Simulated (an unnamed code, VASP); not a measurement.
# GaCo: VASP beside the unnamed code, part 2 of 2

Wanted: the spread between two codes on one cell, functional and k mesh. The cell is taken from a series of runs on this material, whose earlier steps may have relaxed, scaled, displaced or heated it; both programs get it as it stands.

VASP 6.6.1 and the unnamed code.

So far: The starting structure; VASP: zone-centre phonons, PBEsol.

**3. The unnamed code: zone-centre phonons, PBEsol**

Level of this step: the unnamed code beside VASP: Kohn-Sham DFT, plane waves, PBEsol (unnamed code).

The unnamed code runs on its PAW soft_1 files.

The same cell, functional, mesh and smearing now go to the unnamed code, which takes its cutoff from its data sets.

input.yaml

```yaml
crystal:
  lattice:
    - [2.8111324738, 0.0, 0.0]
    - [0.0, 2.8111324738, 0.0]
    - [0.0, 0.0, 2.8111324738]
  atoms:
    - { symbol: Ga, position: [0.5, 0.5, 0.5] }
    - { symbol: Co, position: [0.0, 0.0, 0.0] }
kpoints:
  mp_grid: { grid: [16, 16, 16] }
hamiltonian:
  xc: pbesol
  pseudopotentials: { kind: paw, paw: { folder: soft_1 }, xc_functional: pbe }
scf:
  occupations: { method: methfessel_paxton, width: 0.2 }
output:
  eigenvalues: true
phonons:
  method: dfpt
  qmesh: [4, 4, 4]
  temperatures: { t_max: 1000, t_step: 50 }
  qpath:
    path:
      - [[0.0, 0.0, 0.0], [0.0, 0.5, 0.0], [0.5, 0.5, 0.0], [0.0, 0.0, 0.0], [0.5, 0.5, 0.5], [0.0, 0.5, 0.0]]
      - [[0.5, 0.5, 0.5], [0.5, 0.5, 0.0]]
    npoints: 10
```

On the command line:

```console
dft run input.yaml --threads 4 --pin off --max-ram 10240MiB --backend cpu --events-out ev --progress --plain --runs-dir out
```

Numbers of over 12 decimals in the logs are rounded to 6 here.

The program printed:

```text
Engine: dft, aarch64-unknown-linux-gnu
Pseudopotentials: kind: paw
Pseudopotential: Ga, paw, valence charge 13, recommended cutoff 420 eV (normal), soft_1/Ga.paw
Pseudopotential: Co, paw, valence charge 17, recommended cutoff 420 eV (normal), soft_1/Co.paw
Functional definition: PBEsol
  exchange = pbesol_x
  correlation = pbesol_c
Crystal: 2 atoms, lattice volume = 22.215 Å³
Basis set: ecut = 420 eV, 461 PW (Γ), exchange–correlation on 40×40×40 points (8 copies of the dense FFT grid, shifted against one another)
Bands: 19, of which v1, the nominal top of the filled ones, is band 15 counted from 1 (14 counted from 0)
Symmetry: 48 space group operations
k-points: 165 of 4096
Non-local potential: Ga, projectors of the file, l = 0: 2, l = 1: 2, l = 2: 3, l = 3: 1
Non-local potential: Co, projectors of the file, l = 0: 3, l = 1: 2, l = 2: 3, l = 3: 1
PAW form: soft (Blöchl's): semilocal exchange-correlation on the pseudo side does not see the compensation charge
PAW frozen core: Ga, regenerated for the run's functional, and the local potential with it (the file was generated under x = pbe(κ = 0.804, μ = 0.219515), c = pbe(β = 0.066725))
PAW frozen core: Co, regenerated for the run's functional, and the local potential with it (the file was generated under x = pbe(κ = 0.804, μ = 0.219515), c = pbe(β = 0.066725))
PAW one-centre angular grid: Ga, 590 points (default); XC on 64 Gauss nodes
PAW one-centre angular grid: Co, 590 points (default); XC on 64 Gauss nodes
Initial density: superposition of atomic densities (chi_scale 0.1, normalization cell, long waves kept (reshape's long-wave potential 0.00 eV rms))
Initial wavefunctions: pseudopotential atomic-orbital guess
Functional: x = pbesol(κ = 0.804, μ = 0.123457), c = pbesol(β = 0.046)
SCF iter   1: F=—  HF=-8837.258202 eV  |F-HF|=—  |Δ(HF+E_count)|=         —  Δρ=1.23e-1  dr2=3.00e0  ethr=3.10e-3  ⟨swp⟩=4.9  Hψ=12900  notcnv=0
preconditioner: auto → none  [metal: Δε(μ)=0.010 eV  Ē_g=13.418 eV  σ=0.200 eV  W_gap=0.04  n_scr=6 (ndim 8)  ℏωp=37.0 eV  f_vac=0.000  D(μ)=1.36/eV (n_scr^D=18)  sad-step TF]
SCF iter   2: F=—  HF=-8837.140731 eV  |F-HF|=—  |Δ(HF+E_count)|=   1.17e-1  S|Δr|=    0.00e0  Δρ=1.06e-1  dr2=2.11e0  ethr=3.10e-3  ⟨swp⟩=2.6  Hψ=6006  notcnv=0  defer=10
SCF iter   3: F=—  HF=-8837.025446 eV  |F-HF|=—  |Δ(HF+E_count)|=   1.15e-1  S|Δr|=    0.00e0  Δρ=3.77e-2  dr2=2.38e-1  ethr=3.10e-3  ⟨swp⟩=2.1  Hψ=5604  notcnv=0  defer=10
SCF iter   4: F=—  HF=-8836.851287 eV  |F-HF|=—  |Δ(HF+E_count)|=   1.74e-1  S|Δr|=    0.00e0  Δρ=5.07e-3  dr2=2.61e-3  ethr=7.92e-4  ⟨swp⟩=2.1  Hψ=6829  notcnv=0  defer=10
SCF iter   5: F=—  HF=-8836.852755 eV  |F-HF|=—  |Δ(HF+E_count)|=   1.47e-3  S|Δr|=    0.00e0  Δρ=1.56e-3  dr2=1.93e-4  ethr=8.70e-6  ⟨swp⟩=2.0  Hψ=5605  notcnv=0  defer=10
SCF iter   6: F=—  HF=-8836.852776 eV  |F-HF|=—  |Δ(HF+E_count)|=   2.05e-5  S|Δr|=    0.00e0  Δρ=7.28e-4  dr2=6.99e-5  ethr=6.45e-7  ⟨swp⟩=2.0  Hψ=4987  notcnv=0  defer=10
SCF iter   7: F=—  HF=-8836.852755 eV  |F-HF|=—  |Δ(HF+E_count)|=   2.06e-5  S|Δr|=    0.00e0  Δρ=6.25e-5  dr2=2.94e-7  ethr=2.33e-7  ⟨swp⟩=2.7  Hψ=5179  notcnv=0  defer=10
SCF iter   8: F=—  HF=-8836.852755 eV  |F-HF|=—  |Δ(HF+E_count)|=   2.82e-7  S|Δr|=    0.00e0  Δρ=2.86e-6  dr2=8.65e-10  ethr=9.79e-10  ⟨swp⟩=2.1  Hψ=5123  notcnv=0  defer=10
SCF iter   9: F=—  HF=-8836.852755 eV  |F-HF|=—  |Δ(HF+E_count)|=  4.27e-10  S|Δr|=    0.00e0  Δρ=2.29e-7  dr2=1.93e-12  ethr=1.00e-12  ⟨swp⟩=5.7  Hψ=18879  notcnv=0
SCF iter  10: F=-8836.852755 eV  HF=-8836.852755 eV  |F-HF|=0.00e0  |Δ(HF+E_count)|=  3.64e-12  S|Δr|=    0.00e0  Δρ=1.97e-8  dr2=9.58e-14  ethr=1.00e-12  ⟨swp⟩=5.3  Hψ=13545  notcnv=0
SCF 1 converged in 10 iterations: F = -8836.852755 eV  dr2 = 9.58e-14
  greatest PAW one-centre occupation: 1.001 electrons in one spin orbital (limit 2), on the Co atom at site 1 (counted from 0), in its partial waves of l = 1
Initial density: read from a saved state, or passed on in memory by an earlier SCF of this step, an earlier step, the calling program or the single point that the run made first
iter 1 solved again at ethr=1.40e-8 eV; its pass at ethr=3.10e-3 eV (dr2=4.20e-6 eV) is discarded
SCF iter   1: F=—  HF=-8836.852754 eV  |F-HF|=—  |Δ(HF+E_count)|=         —  Δρ=5.50e-7  dr2=5.44e-11  ethr=1.40e-8  ⟨swp⟩=3.5  Hψ=23221  notcnv=0
eigensolver tolerance schedule: the retry pair's looser diagonalisation over-reported the residual by 77193.96 of it (diagonalisation noise at 0.54 of the residual, at the tolerance the schedule requests for it); recorded, not acted on — ethr = c·dr2/N_el stays at c = 1.0e-1
preconditioner: auto → none  [metal: Δε(μ)=0.006 eV  Ē_g=14.204 eV  σ=0.200 eV  W_gap=0.03  n_scr=6 (ndim 8)  ℏωp=37.0 eV  f_vac=0.000  D(μ)=1.28/eV (n_scr^D=18)]
SCF iter   2: F=—  HF=-8836.852755 eV  |F-HF|=—  |Δ(HF+E_count)|=   1.62e-6  S|Δr|=    0.00e0  Δρ=3.85e-7  dr2=2.30e-11  ethr=1.00e-12  ⟨swp⟩=3.2  Hψ=7695  notcnv=0
SCF iter   3: F=-8836.852755 eV  HF=-8836.852755 eV  |F-HF|=3.64e-12  |Δ(HF+E_count)|=  3.64e-12  S|Δr|=    0.00e0  Δρ=2.03e-7  dr2=6.70e-12  ethr=1.00e-12  ⟨swp⟩=4.2  Hψ=9584  notcnv=0
SCF 2 converged in 3 iterations: F = -8836.852755 eV  dr2 = 6.70e-12
[...]
NSCF: frozen V_eff on 1458 k-points
DFPT response loops at q = (0, 0, -0.5) (fractional): mixed as the last ones told, above
NSCF: frozen V_eff on 4608 k-points
DFPT response loops at q = (0, 0.25, 0.25) (fractional): mixed as the last ones told, above
NSCF: frozen V_eff on 2592 k-points
DFPT response loops at q = (0, 0.25, -0.5) (fractional): mixed as the last ones told, above
NSCF: frozen V_eff on 1458 k-points
DFPT response loops at q = (0, -0.5, -0.5) (fractional): mixed as the last ones told, above
NSCF: frozen V_eff on 4352 k-points
DFPT response loops at q = (0.25, 0.25, 0.25) (fractional): mixed as the last ones told, above
NSCF: frozen V_eff on 4608 k-points
DFPT response loops at q = (0.25, 0.25, -0.5) (fractional): mixed as the last ones told, above
NSCF: frozen V_eff on 2592 k-points
DFPT response loops at q = (0.25, -0.5, -0.5) (fractional): mixed as the last ones told, above
NSCF: frozen V_eff on 810 k-points
DFPT response loops at q = (-0.5, -0.5, -0.5) (fractional): mixed as the last ones told, above
SCF converged after 10 iterations
Stability not checked: this state was not tested for a lower state beside it, because cold or Methfessel-Paxton smearing, or corrected tetrahedra, fill the levels in a way that the test cannot read (fill_not_monotonic; see scf.lower_state_search)
Free energy (F): -8836.852755 eV
Harris-Foulkes:  -8836.852755 eV  (|F-HF|=0.00e0)
Internal energy: -8836.852488 eV  (E = F + TS)
E sigma→0 (E₀):  -8836.852688 eV
Entropy (-TS):   -0.000267 eV (-0.133 meV/atom)
Fermi energy:    18.231835 eV
Step filling:    the computed levels leave a gap of 0.0197 eV = 0.1 smearing widths at the electron count; against every level under it full and every level over it empty, smearing changes F+E_penalty+E_count by +0.287 meV and its σ→0 estimate by +0.353 meV
--- Per-component energies (eV) ---
  E_band       = -179.898143
  E_kinetic    = 412.893645
  E_local      = -3629.757553  (includes V_loc(G=0)·N_el)
  E_nonlocal   = 351.380501
  E_hartree    = 1919.868104
  E_xc         = -157.239327
  E_vxc        = -178.145449  (∫ρ·V_xc dr)
  E_paw        = -3499.012364  (= ΣΔE_a)
  E_vpaw       = -976.005179  (= ΣTr[D̂ρ^β])
  E_aug_tail   = -0.000302  (compensation charges beyond the density's cutoff)
  E_ewald      = -4236.036591
  E_core_change = 1.051399  (= ΣΔE_core)
  E_smearing   = -0.000267  (= −TS)
  E_closure    = 0.000000  (closes the sum)
  Σ components = -8836.852755   (vs F -8836.852755, Δ=0.00e0)
--- Band table (eV; the first three rows and the last of 165) ---
  k-point 0: bands = [... 11 lower, 15.3719, 17.4279, 17.4279, 17.4279, 23.6236, 23.6236, 23.6236, 29.6790]
  k-point 1: bands = [... 11 lower, 15.3800, 17.3701, 17.3701, 17.4279, 23.0265, 23.7674, 23.7674, 29.6883]
  k-point 2: bands = [... 11 lower, 15.4031, 17.2146, 17.2146, 17.4276, 21.7494, 24.1801, 24.1801, 29.7163]
  k-point 164: bands = [... 11 lower, 13.7098, 17.9871, 17.9871, 19.3018, 22.1677, 22.1677, 22.1677, 23.3434]
--- Phonons (Γ-DFPT): 2 representative perturbations + reference (Σ response iterations 6) ---
  ASR residual: 1.778e-5 → 0.000e0 eV/Å²; symmetrization residual: 4.317e-6 eV/Å²
  ASR residual per site (eV/Å²): 1.78e-5 1.62e-6
  Γ frequencies (cm⁻¹): 0.00 0.00 0.00 260.13 260.13 260.13
--- Phonons (arbitrary-q DFPT): 10 irreducible q on the 4×4×4 mesh ---
  q = [0.0000, 0.0000, 0.0000] (star 1, of the zone-centre solve; hermiticity 1.09e-6, symmetrization 5.41e-12): -0.00 -0.00 0.00 260.13 260.13 260.13
  q = [0.0000, 0.0000, 0.2500] (star 6, 4 solved perturbations in 4032 linear systems a pass and spin channel, the states on 1296 of 4096 k-point pairs; hermiticity 4.81e-7, symmetrization 3.24e-12): 105.58 105.58 160.55 238.71 238.71 276.94
  q = [0.0000, 0.0000, -0.5000] (star 3, 4 solved perturbations in 2268 linear systems a pass and spin channel, the states on 729 of 4096 k-point pairs; hermiticity 1.89e-9, symmetrization 1.49e-9): 183.80 183.80 184.32 184.32 258.75 258.88
  q = [0.0000, 0.2500, 0.2500] (star 12, 4 solved perturbations in 7056 linear systems a pass and spin channel, the states on 2304 of 4096 k-point pairs; hermiticity 5.14e-7, symmetrization 1.61e-13): 101.09 137.01 220.77 224.95 226.30 284.38
  q = [0.0000, 0.2500, -0.5000] (star 12, 6 solved perturbations on 1296 of 4096 k-point pairs; hermiticity 2.95e-7, symmetrization 3.81e-9): 152.42 158.03 179.91 195.87 281.05 287.93
  q = [0.0000, -0.5000, -0.5000] (star 3, 4 solved perturbations in 2268 linear systems a pass and spin channel, the states on 729 of 4096 k-point pairs; hermiticity 6.23e-7, symmetrization 4.71e-11): 131.55 131.55 175.82 209.90 310.57 310.57
  q = [0.2500, 0.2500, 0.2500] (star 8, 2 solved perturbations on 2176 of 4096 k-point pairs; hermiticity 2.95e-7, symmetrization 7.38e-13): 139.22 139.22 192.59 254.35 261.98 261.98
  q = [0.2500, 0.2500, -0.5000] (star 12, 4 solved perturbations in 7056 linear systems a pass and spin channel, the states on 2304 of 4096 k-point pairs; hermiticity 1.02e-7, symmetrization 5.39e-8): 152.77 161.73 195.69 210.38 281.30 281.76
  q = [0.2500, -0.5000, -0.5000] (star 6, 4 solved perturbations in 4032 linear systems a pass and spin channel, the states on 1296 of 4096 k-point pairs; hermiticity 1.28e-7, symmetrization 3.92e-8): 164.26 164.26 202.16 208.16 285.62 285.62
  q = [-0.5000, -0.5000, -0.5000] (star 1, 2 solved perturbations on 405 of 4096 k-point pairs; hermiticity 4.22e-10, symmetrization 2.11e-10): 217.76 217.76 217.76 233.34 233.34 233.34
  sum rule: each row above includes the acoustic sum rule's correction from the zone centre's row sums; it moved no ω² by more than (0.26 cm⁻¹)²
  mesh force constants: q→R imaginary residual 3.09e-18; ASR residual 1.778e-5 → 0.000e0 eV/Å²; symmetrization residual 7.105e-15 eV/Å²
  interpolated dispersion: 62 rows × 6 modes
  density of states and harmonic sums: on the 24×24×24 q-mesh, interpolated from the force constants of a 4×4×4 supercell (no non-analytic term)
  largest difference from the sums on the solved wave vectors: F 1.14e-2 eV, S 1.55e-5 and C_V 4.02e-6 eV/K
  zero-point energy: 0.076734 eV/cell   skipped modes (ω ≤ 0): 3   left out of the sums: 3.62e-5 of the cell's modes: C_V's classical limit lies that fraction below 3 k_B per atom; for a crystal, a wire or a layer, F and S can be off by more, and a phonons.interpolated_qmesh denser along its periods is the remedy for the sampling
```

The job ended after 8 min (4 threads of Arm Neoverse V1, shared host; peak memory 3 GiB).

**4. Differences**

Known differences besides the potentials themselves: VASP's run holds the zone centre alone; the data sets hold 30 valence electrons in the unnamed code (on its PAW soft_1 files) and 22 in VASP; the cutoff is 420 eV in the unnamed code and 600 eV in VASP; the unnamed code makes its cores anew for this functional, VASP keeps those of its PBE data sets. Total energies have different zeros and are not compared.

The two programs side by side:

| quantity | unnamed code | VASP | difference |
| --- | --- | --- | --- |
| optical mode 1 to 3 (cm⁻¹) | 260.1 | 260.7 | -0.23 % |

Modes are paired by rising frequency, not by their patterns, so a pair may set unlike modes beside each other; they are those without the splitting of longitudinal modes.

**5. Results**

| Quantity | Value |
| --- | --- |
| r.m.s. difference of the optical zone-centre modes, each program's sorted by frequency (zone-centre phonons, PBEsol) | 0.60 cm⁻¹ |

**Reading.** The r.m.s. difference of the optical zone-centre modes, each program's sorted by frequency is 0.60 cm⁻¹ (zone-centre phonons, PBEsol). The data sets hold unlike numbers of valence electrons (30 in the unnamed code and 22 in VASP), so part of the differences may come from the potentials. Such differences can come from data sets, numerical settings and the points named under the comparisons, not from the functional's error against experiment.

[Lines on the potential files, build, host, timing and source positions are cut from VASP's logs without a mark.]

[Logs are printed without paths, hosts, clocks, repeated set-up lines and the standing remarks that a program may print on its own settings, such as how far it seeks lower states.]

[Hosts, paths, dates, database ids (printed as entryN), source tags and the programs' standing remarks are cut or masked in the printed files.]

[VASP runs that did not converge can be left out without a line of their own.]
